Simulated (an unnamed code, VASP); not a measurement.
# LiPS3 in two plane-wave programs, part 2 of 2

One calculation is typed for both programs; each brings its own data sets. How far apart do they land? The cell is taken from a series of runs on this material, whose earlier steps may have relaxed, scaled, displaced or heated it; both programs get it as it stands.

VASP 6.6.1 and the unnamed code.

So far. Step 2 (VASP: single point, HSE06): The k-mesh is coarse for exact exchange; levels may shift by about 0.1 eV on a finer one.

### Step 3. The unnamed code: single point, HSE06

Level of this step: the unnamed code beside VASP: Kohn-Sham DFT, plane waves, HSE06 (unnamed code).

The unnamed code runs on its PAW soft_1 files.

The same cell, functional and mesh now go to the unnamed code, which takes its cutoff from its data sets.

Input file input.yaml:

```yaml
crystal:
  lattice:
    - [5.335488, -3.36336, 0.0]
    - [5.335488, 3.36336, 0.0]
    - [-3.6439579794, 0.0, 5.3074392707]
  atoms:
    - { symbol: Li, position: [0.7635667146, 0.2364332854, 0.0] }
    - { symbol: Li, position: [0.2364332854, 0.7635667146, 0.0] }
    - { symbol: P, position: [0.1571695114, 0.1571695114, 0.5819524683] }
    - { symbol: P, position: [0.8428304886, 0.8428304886, 0.4180475317] }
    - { symbol: S, position: [0.2343155818, 0.7656844182, 0.5] }
    - { symbol: S, position: [0.7656844182, 0.2343155818, 0.5] }
    - { symbol: S, position: [0.2059634356, 0.2059634356, 0.3217522443] }
    - { symbol: S, position: [0.7940365644, 0.7940365644, 0.6782477557] }
    - { symbol: S, position: [0.3228781808, 0.3228781808, 0.947011513] }
    - { symbol: S, position: [0.6771218192, 0.6771218192, 0.052988487] }
kpoints:
  mp_grid: { grid: [2, 2, 4] }
  band_path:
    path:
      - [0.0, 0.0, 0.0]
      - [-0.400156, 0.400156, 0.0]
      - [-0.599844, -0.400156, 0.0]
      - [-0.5, -0.5, 0.0]
      - [-0.5, -0.5, 0.5]
      - [-0.74864416, -0.25135584, 0.5]
      - [-0.25135584, 0.25135584, 0.5]
      - [0.0, 0.0, 0.5]
      - [-0.1, -0.1, 0.0]
    npoints: 1
hamiltonian:
  xc: hse06
  pseudopotentials: { kind: paw, paw: { folder: soft_1 } }
scf:
  occupations: { method: fixed }
  n_extra_bands: 7
output:
  eigenvalues: true
  write_density: true
  write_potential: true
  elf: true
  volumetric_format: npy
```

Command:

```sh
$ dft run input.yaml --threads 2 --pin off --max-ram 92160MiB --backend cuda --events-out ev --progress --plain --runs-dir out --devices 1 --max-vram 13GiB
```

Numbers of over 12 decimals in the logs are rounded to 6 here.

What it wrote:

```text
scf.n_extra_bands = 7 over 26 filled bands (N_el = 52.0): the run solves 33 bands
GPUs: using 1 of 1 available (devices: 1).
Engine: dft, x86_64-unknown-linux-gnu
Pseudopotentials: kind: paw
Pseudopotential: Li, paw, valence charge 3, recommended cutoff 420 eV (normal), soft_1/Li.paw
Pseudopotential: P, paw, valence charge 5, recommended cutoff 420 eV (normal), soft_1/P.paw
Pseudopotential: S, paw, valence charge 6, recommended cutoff 420 eV (normal), soft_1/S.paw
Functional definition: HSE06
  parameter a = 0.25
  parameter omega = 0.11/bohr
  exchange = pbe_x - a*pbe_x_sr(omega) + a*exact_x_sr(omega)
  correlation = pbe_c
davidson cushion auto → on  (no smearing: the cushion is to keep the highest requested band from converging to the state above it; pin scf.eigensolver.cushion to override)
device memory: the entry about to start is reckoned to put 1.8 GiB on a device that reports 39.0 GiB free (of which the cap on the GPU budget leaves the run 13.0 GiB)
GPU FFT provider: cuFFT
GPU libraries: cuBLAS 13.8.2, cuFFT 12.4.0, cuSOLVER 12.3.4
Crystal: 10 atoms, lattice volume = 190.486 Å³
Basis set: ecut = 420 eV, 3753 PW (Γ)
Bands: 33, of which v1, the nominal top of the filled ones, is band 26 counted from 1 (25 counted from 0)
Symmetry: 4 space group operations
Space group: C2/m (ITA 12), of the structure as read, at distance tolerance 5.8e-5 Å
k-points: 9 of 16
Non-local potential: Li, projectors of the file, l = 0: 3, l = 1: 2, l = 2: 1
Non-local potential: P, projectors of the file, l = 0: 2, l = 1: 2, l = 2: 1
Non-local potential: S, projectors of the file, l = 0: 2, l = 1: 2, l = 2: 1
PAW form: soft (Blöchl's): semilocal exchange-correlation on the pseudo side does not see the compensation charge
PAW frozen core: P, regenerated for the run's functional, and the local potential with it (the file was generated under x = pbe(κ = 0.804, μ = 0.219515), c = pbe(β = 0.066725))
PAW frozen core: S, regenerated for the run's functional, and the local potential with it (the file was generated under x = pbe(κ = 0.804, μ = 0.219515), c = pbe(β = 0.066725))
PAW one-centre angular grid: Li, 110 points (default); XC on 160 Gauss nodes
PAW one-centre angular grid: P, 110 points (default); XC on 64 Gauss nodes
PAW one-centre angular grid: S, 110 points (default); XC on 64 Gauss nodes
Initial density: superposition of atomic densities (chi_scale 0.1, normalization cell, long waves kept (reshape's long-wave potential 0.03 eV rms))
Initial wavefunctions: pseudopotential atomic-orbital guess
GPU buffer pool allocated for 91125 grid points (all kernels)
GPU transforms: local potential and band sums: pruned to the plane-wave sphere, on 45×45×45
Functional: x = pbe(κ = 0.804, μ = 0.219515), c = pbe(β = 0.066725), warm-up for x = pbe(κ = 0.804, μ = 0.219515) + 0.25 (exact − pbe) at short range (hse, ω = 0.207870 Å⁻¹), c = pbe(β = 0.066725); HSE06 as pw.x's `hse` composes it (authors' and Libxc's form: `xc: wpbeh`)
SCF iter   1: F=—  HF=-7340.325918 eV  |F-HF|=—  |Δ(HF+E_count)|=         —  Δρ=4.67e-2  dr2=6.39e0  ethr=1.00e-1  ⟨swp⟩=5.2  Hψ=1047  notcnv=0
preconditioner: auto → none  [insulator: Δε(μ)=2.665 eV  Ē_g=9.907 eV  n_scr=26 (ndim 8)  ℏωp=18.6 eV  f_vac=0.000]
SCF iter   2: F=—  HF=-7338.829081 eV  |F-HF|=—  |Δ(HF+E_count)|=    1.50e0  Δρ=2.31e-2  dr2=1.55e0  ethr=1.23e-2  ⟨swp⟩=4.1  Hψ=861  notcnv=0
SCF iter   3: F=—  HF=-7338.554832 eV  |F-HF|=—  |Δ(HF+E_count)|=   2.74e-1  Δρ=1.22e-2  dr2=3.30e-1  ethr=2.99e-3  ⟨swp⟩=3.4  Hψ=820  notcnv=0
SCF iter   4: F=—  HF=-7338.507594 eV  |F-HF|=—  |Δ(HF+E_count)|=   4.72e-2  Δρ=5.45e-3  dr2=5.21e-2  ethr=6.35e-4  ⟨swp⟩=3.1  Hψ=728  notcnv=0
iter 5 solved again at ethr=7.02e-6 eV; its pass at ethr=1.00e-4 eV (dr2=3.65e-3 eV) is discarded
SCF iter   5: F=—  HF=-7338.501308 eV  |F-HF|=—  |Δ(HF+E_count)|=   6.29e-3  Δρ=1.61e-3  dr2=3.60e-3  ethr=7.02e-6  ⟨swp⟩=3.4  Hψ=1483  notcnv=0
SCF iter   6: F=-7338.501582 eV  HF=-7338.501485 eV  |F-HF|=9.72e-5  |Δ(HF+E_count)|=   1.77e-4  Δρ=3.97e-4  dr2=1.98e-4  ethr=6.92e-6  ⟨swp⟩=3.2  Hψ=724  notcnv=0
SCF 1 stopped early in 6 iterations: F = -7338.501582 eV  dr2 = 1.98e-4
  greatest PAW one-centre occupation: 1.000 electrons in one spin orbital (limit 2), on the Li atom at site 1 (counted from 0), in its partial waves of l = 0
device memory: the entry about to start is reckoned to put 2.2 GiB on a device that reports 35.4 GiB free (of which the cap on the GPU budget leaves the run 13.0 GiB)
GPU FFT provider: cuFFT
GPU libraries: cuBLAS 13.8.2, cuFFT 12.4.0, cuSOLVER 12.3.4
Initial density: handed on by an earlier stage of this run
Initial wavefunctions: those handed on with the density
GPU buffer pool allocated for 91125 grid points (all kernels)
GPU transforms: local potential and band sums: pruned to the plane-wave sphere, on 45×45×45
Functional: x = pbe(κ = 0.804, μ = 0.219515) + 0.25 (exact − pbe) at short range (hse, ω = 0.207870 Å⁻¹), c = pbe(β = 0.066725); HSE06 as pw.x's `hse` composes it (authors' and Libxc's form: `xc: wpbeh`)
Exchange kernel: α = 0.2500, screened, ω = 0.2079 Å⁻¹, Wigner–Seitz truncation, v(0) = 1004.7263 eV·Å³, q-mesh 2×2×4, nearest image of the exchange supercell L = 12.61 Å, pair-density grid 24×24×24, without the augmentation charges, whose exchange is taken in its separable form by FFT convolution over the k-point mesh (sized by the pseudopotential files, 36×36×36 at the most), smooth part of the exact exchange by density-matrix convolution in up to 2.04 GiB of GPU memory as planned if the GPU has room (build and FFT work areas not counted)
Frozen-core exchange: fock
SCF iter   1: F=—  HF=-7342.953930 eV  |F-HF|=—  |Δ(HF+E_count)|=         —  Δρ=4.89e-3  dr2=6.63e-2  ethr=3.81e-6  ⟨swp⟩=8.1  Hψ=1628  notcnv=0
preconditioner: auto → none  [insulator: Δε(μ)=2.939 eV  Ē_g=11.265 eV  n_scr=26 (ndim 8)  ℏωp=18.6 eV  f_vac=0.000]
SCF iter   2: F=—  HF=-7342.933811 eV  |F-HF|=—  |Δ(HF+E_count)|=   2.01e-2  Δρ=1.13e-3  dr2=4.48e-3  ethr=3.81e-6  ⟨swp⟩=5.0  Hψ=1190  notcnv=0
SCF iter   3: F=—  HF=-7342.951877 eV  |F-HF|=—  |Δ(HF+E_count)|=   1.81e-2  Δρ=8.44e-4  dr2=1.52e-3  ethr=3.81e-6  ⟨swp⟩=4.1  Hψ=1006  notcnv=0
SCF iter   4: F=—  HF=-7342.951390 eV  |F-HF|=—  |Δ(HF+E_count)|=   4.87e-4  Δρ=1.05e-4  dr2=7.96e-5  ethr=2.79e-6  ⟨swp⟩=3.0  Hψ=755  notcnv=0
SCF iter   5: F=—  HF=-7342.951937 eV  |F-HF|=—  |Δ(HF+E_count)|=   5.47e-4  Δρ=1.59e-4  dr2=4.13e-5  ethr=4.42e-8  ⟨swp⟩=5.2  Hψ=1166  notcnv=0
SCF iter   6: F=-7342.951923 eV  HF=-7342.951923 eV  |F-HF|=1.13e-7  |Δ(HF+E_count)|=   1.41e-5  Δρ=1.73e-5  dr2=1.74e-6  ethr=4.42e-8  ⟨swp⟩=3.1  Hψ=853  notcnv=0
SCF 2 stopped early in 6 iterations: F = -7342.951923 eV  dr2 = 1.74e-6
  greatest PAW one-centre occupation: 0.999 electrons in one spin orbital (limit 2), on the Li atom at site 1 (counted from 0), in its partial waves of l = 0
hybrid outer 1: dexx = +2.225e-2 eV, tail = 1.78e-5 eV
GPU FFT provider: cuFFT
GPU libraries: cuBLAS 13.8.2, cuFFT 12.4.0, cuSOLVER 12.3.4
GPU buffer pool allocated for 91125 grid points (all kernels)
GPU transforms: local potential and band sums: pruned to the plane-wave sphere, on 45×45×45
Exchange kernel: α = 0.2500, screened, ω = 0.2079 Å⁻¹, Wigner–Seitz truncation, v(0) = 1004.7263 eV·Å³, q-mesh 2×2×4, nearest image of the exchange supercell L = 12.61 Å, pair-density grid 24×24×24, without the augmentation charges, whose exchange is taken in its separable form by FFT convolution over the k-point mesh (sized by the pseudopotential files, 36×36×36 at the most), smooth part of the exact exchange by density-matrix convolution in up to 2.04 GiB of GPU memory as planned if the GPU has room (build and FFT work areas not counted)
Frozen-core exchange: fock
SCF iter   1: F=—  HF=-7342.951758 eV  |F-HF|=—  |Δ(HF+E_count)|=         —  Δρ=2.54e-5  dr2=1.34e-6  ethr=1.71e-7  ⟨swp⟩=3.8  Hψ=705  notcnv=0
preconditioner: auto → none  [insulator: Δε(μ)=2.897 eV  Ē_g=11.262 eV  n_scr=26 (ndim 8)  ℏωp=18.6 eV  f_vac=0.000]
iter 2 solved again at ethr=8.50e-11 eV; its pass at ethr=2.08e-9 eV (dr2=4.42e-8 eV) is discarded
SCF iter   2: F=—  HF=-7342.951757 eV  |F-HF|=—  |Δ(HF+E_count)|=   2.01e-7  Δρ=7.65e-6  dr2=1.06e-7  ethr=8.50e-11  ⟨swp⟩=3.0  Hψ=1672  notcnv=0
SCF iter   3: F=-7342.951758 eV  HF=-7342.951758 eV  |F-HF|=1.32e-8  |Δ(HF+E_count)|=   4.08e-7  Δρ=2.79e-6  dr2=1.99e-8  ethr=8.50e-11  ⟨swp⟩=6.1  Hψ=1046  notcnv=0  defer=2
SCF 3 converged in 3 iterations: F = -7342.951758 eV  dr2 = 1.99e-8
hybrid outer 2: dexx = +5.627e-7 eV, tail = 4.29e-8 eV, Δε = 6.13e-4 eV (about 3.50e-5 eV left of the loop's levels)
device memory: the entry about to start is reckoned to put 1.0 GiB on a device that reports 38.4 GiB free (of which the cap on the GPU budget leaves the run 13.0 GiB)
NSCF: frozen V_eff on 9 k-points
hybrid SCF converged: 2 outer / 9 inner (+6 warm-up), last move |dexx| = 5.63e-7 eV, tail = 4.29e-8 eV
Stability not checked: this state was not tested for a lower state beside it, because the functional holds exact exchange (a hybrid, or Hartree-Fock), whose exchange loop this test does not read (fock_operator; see scf.lower_state_search)
Free energy (F): -7342.951758 eV
Frozen-core exchange: fock
Harris-Foulkes:  -7342.951758 eV  (|F-HF|=1.32e-8)
Internal energy: -7342.951758 eV  (E = F + TS)
E sigma→0 (E₀):  -7342.951758 eV
Fermi energy:    4.010934 eV
--- Per-component energies (eV) ---
  E_band       = -291.303866
  E_kinetic    = 812.820564
  E_local      = -1267.749112  (includes V_loc(G=0)·N_el)
  E_nonlocal   = 227.899084
  E_hartree    = 379.165045
  E_xc         = -565.102396
  E_vxc        = -520.872789  (∫ρ·V_xc dr)
  E_exx        = -107.540647  (= α·E_x^exact, valence–valence)
  E_paw        = -4846.220674  (= ΣΔE_a)
  E_vpaw       = -86.651066  (= ΣTr[D̂ρ^β])
  E_aug_tail   = 0.000515  (compensation charges beyond the density's cutoff)
  E_ewald      = -1975.512741
  E_core_change = -0.711395  (= ΣΔE_core)
  E_smearing   = -0.000000  (= −TS)
  E_closure    = -0.000000  (closes the sum)
  Σ components = -7342.951758   (vs F -7342.951758, Δ=0.00e0)
--- Band table (eV; the first three rows and the last of 9) ---
  k-point 0: bands = [... 22 lower, 3.0410, 3.7300, 3.7465, 4.0109, 7.2952, 7.7121, 8.2569, 8.8353, ... 3 higher]
  k-point 1: bands = [... 22 lower, 3.3212, 3.4514, 3.5154, 3.6743, 7.0124, 7.8053, 7.8946, 8.6509, ... 3 higher]
  k-point 2: bands = [... 22 lower, 3.0340, 3.2025, 3.2195, 3.4818, 6.9076, 7.7096, 7.7486, 8.8237, ... 3 higher]
  k-point 8: bands = [... 22 lower, 3.0380, 3.2167, 3.3645, 3.4264, 7.7239, 7.9257, 8.6934, 8.8353, ... 3 higher]
```

It took 18 s on 1 × NVIDIA H100 80GB HBM3 (shared by up to 6 runs) with 2 threads of AMD EPYC 7R13 (Zen 3), shared host; peak memory 1.1 GiB.

The column dr2 measures how far the density is from self-consistency, as an energy; F and HF (Harris–Foulkes) agree once it is small.

### Step 4. Comparison

Known differences besides the potentials themselves: exact exchange at q = 0 is treated differently, which shows on coarse meshes; VASP keeps PBE cores, the unnamed code makes them for the functional; fixed occupations in the unnamed code, narrow Gaussian smearing in VASP; the cutoff is 420 eV in the unnamed code and 650 eV in VASP; VASP takes a coarser grid for exact exchange (PRECFOCK = Fast). Total energies have different zeros and are not compared.

Compared:

```tsv
quantity	unnamed code	VASP	difference
gap on the k mesh (eV)	2.897	2.897	0.000
```

A gap on the mesh is an upper bound, since the band edges may lie between its points.

### Step 5. What came out

* difference in gap on the k mesh (single point, HSE06): 3.0e-5 eV

In words: The difference in gap on the k mesh is 3.0e-5 eV (single point, HSE06), within the 0.08 eV picked in this series as the mark of a large difference. Such differences can come from data sets, numerical settings and the points named under the comparisons, not from the functional's error against experiment.

[Lines on the potential files, build, host, timing and source positions are cut from VASP's logs without a mark.]

[Logs are printed without paths, hosts, clocks, repeated set-up lines and the standing remarks that a program may print on its own settings, such as how far it seeks lower states.]

[Hosts, paths, dates, database ids (printed as entryN), source tags and the programs' standing remarks are cut or masked in the printed files.]

[VASP runs that did not converge can be left out without a line of their own.]
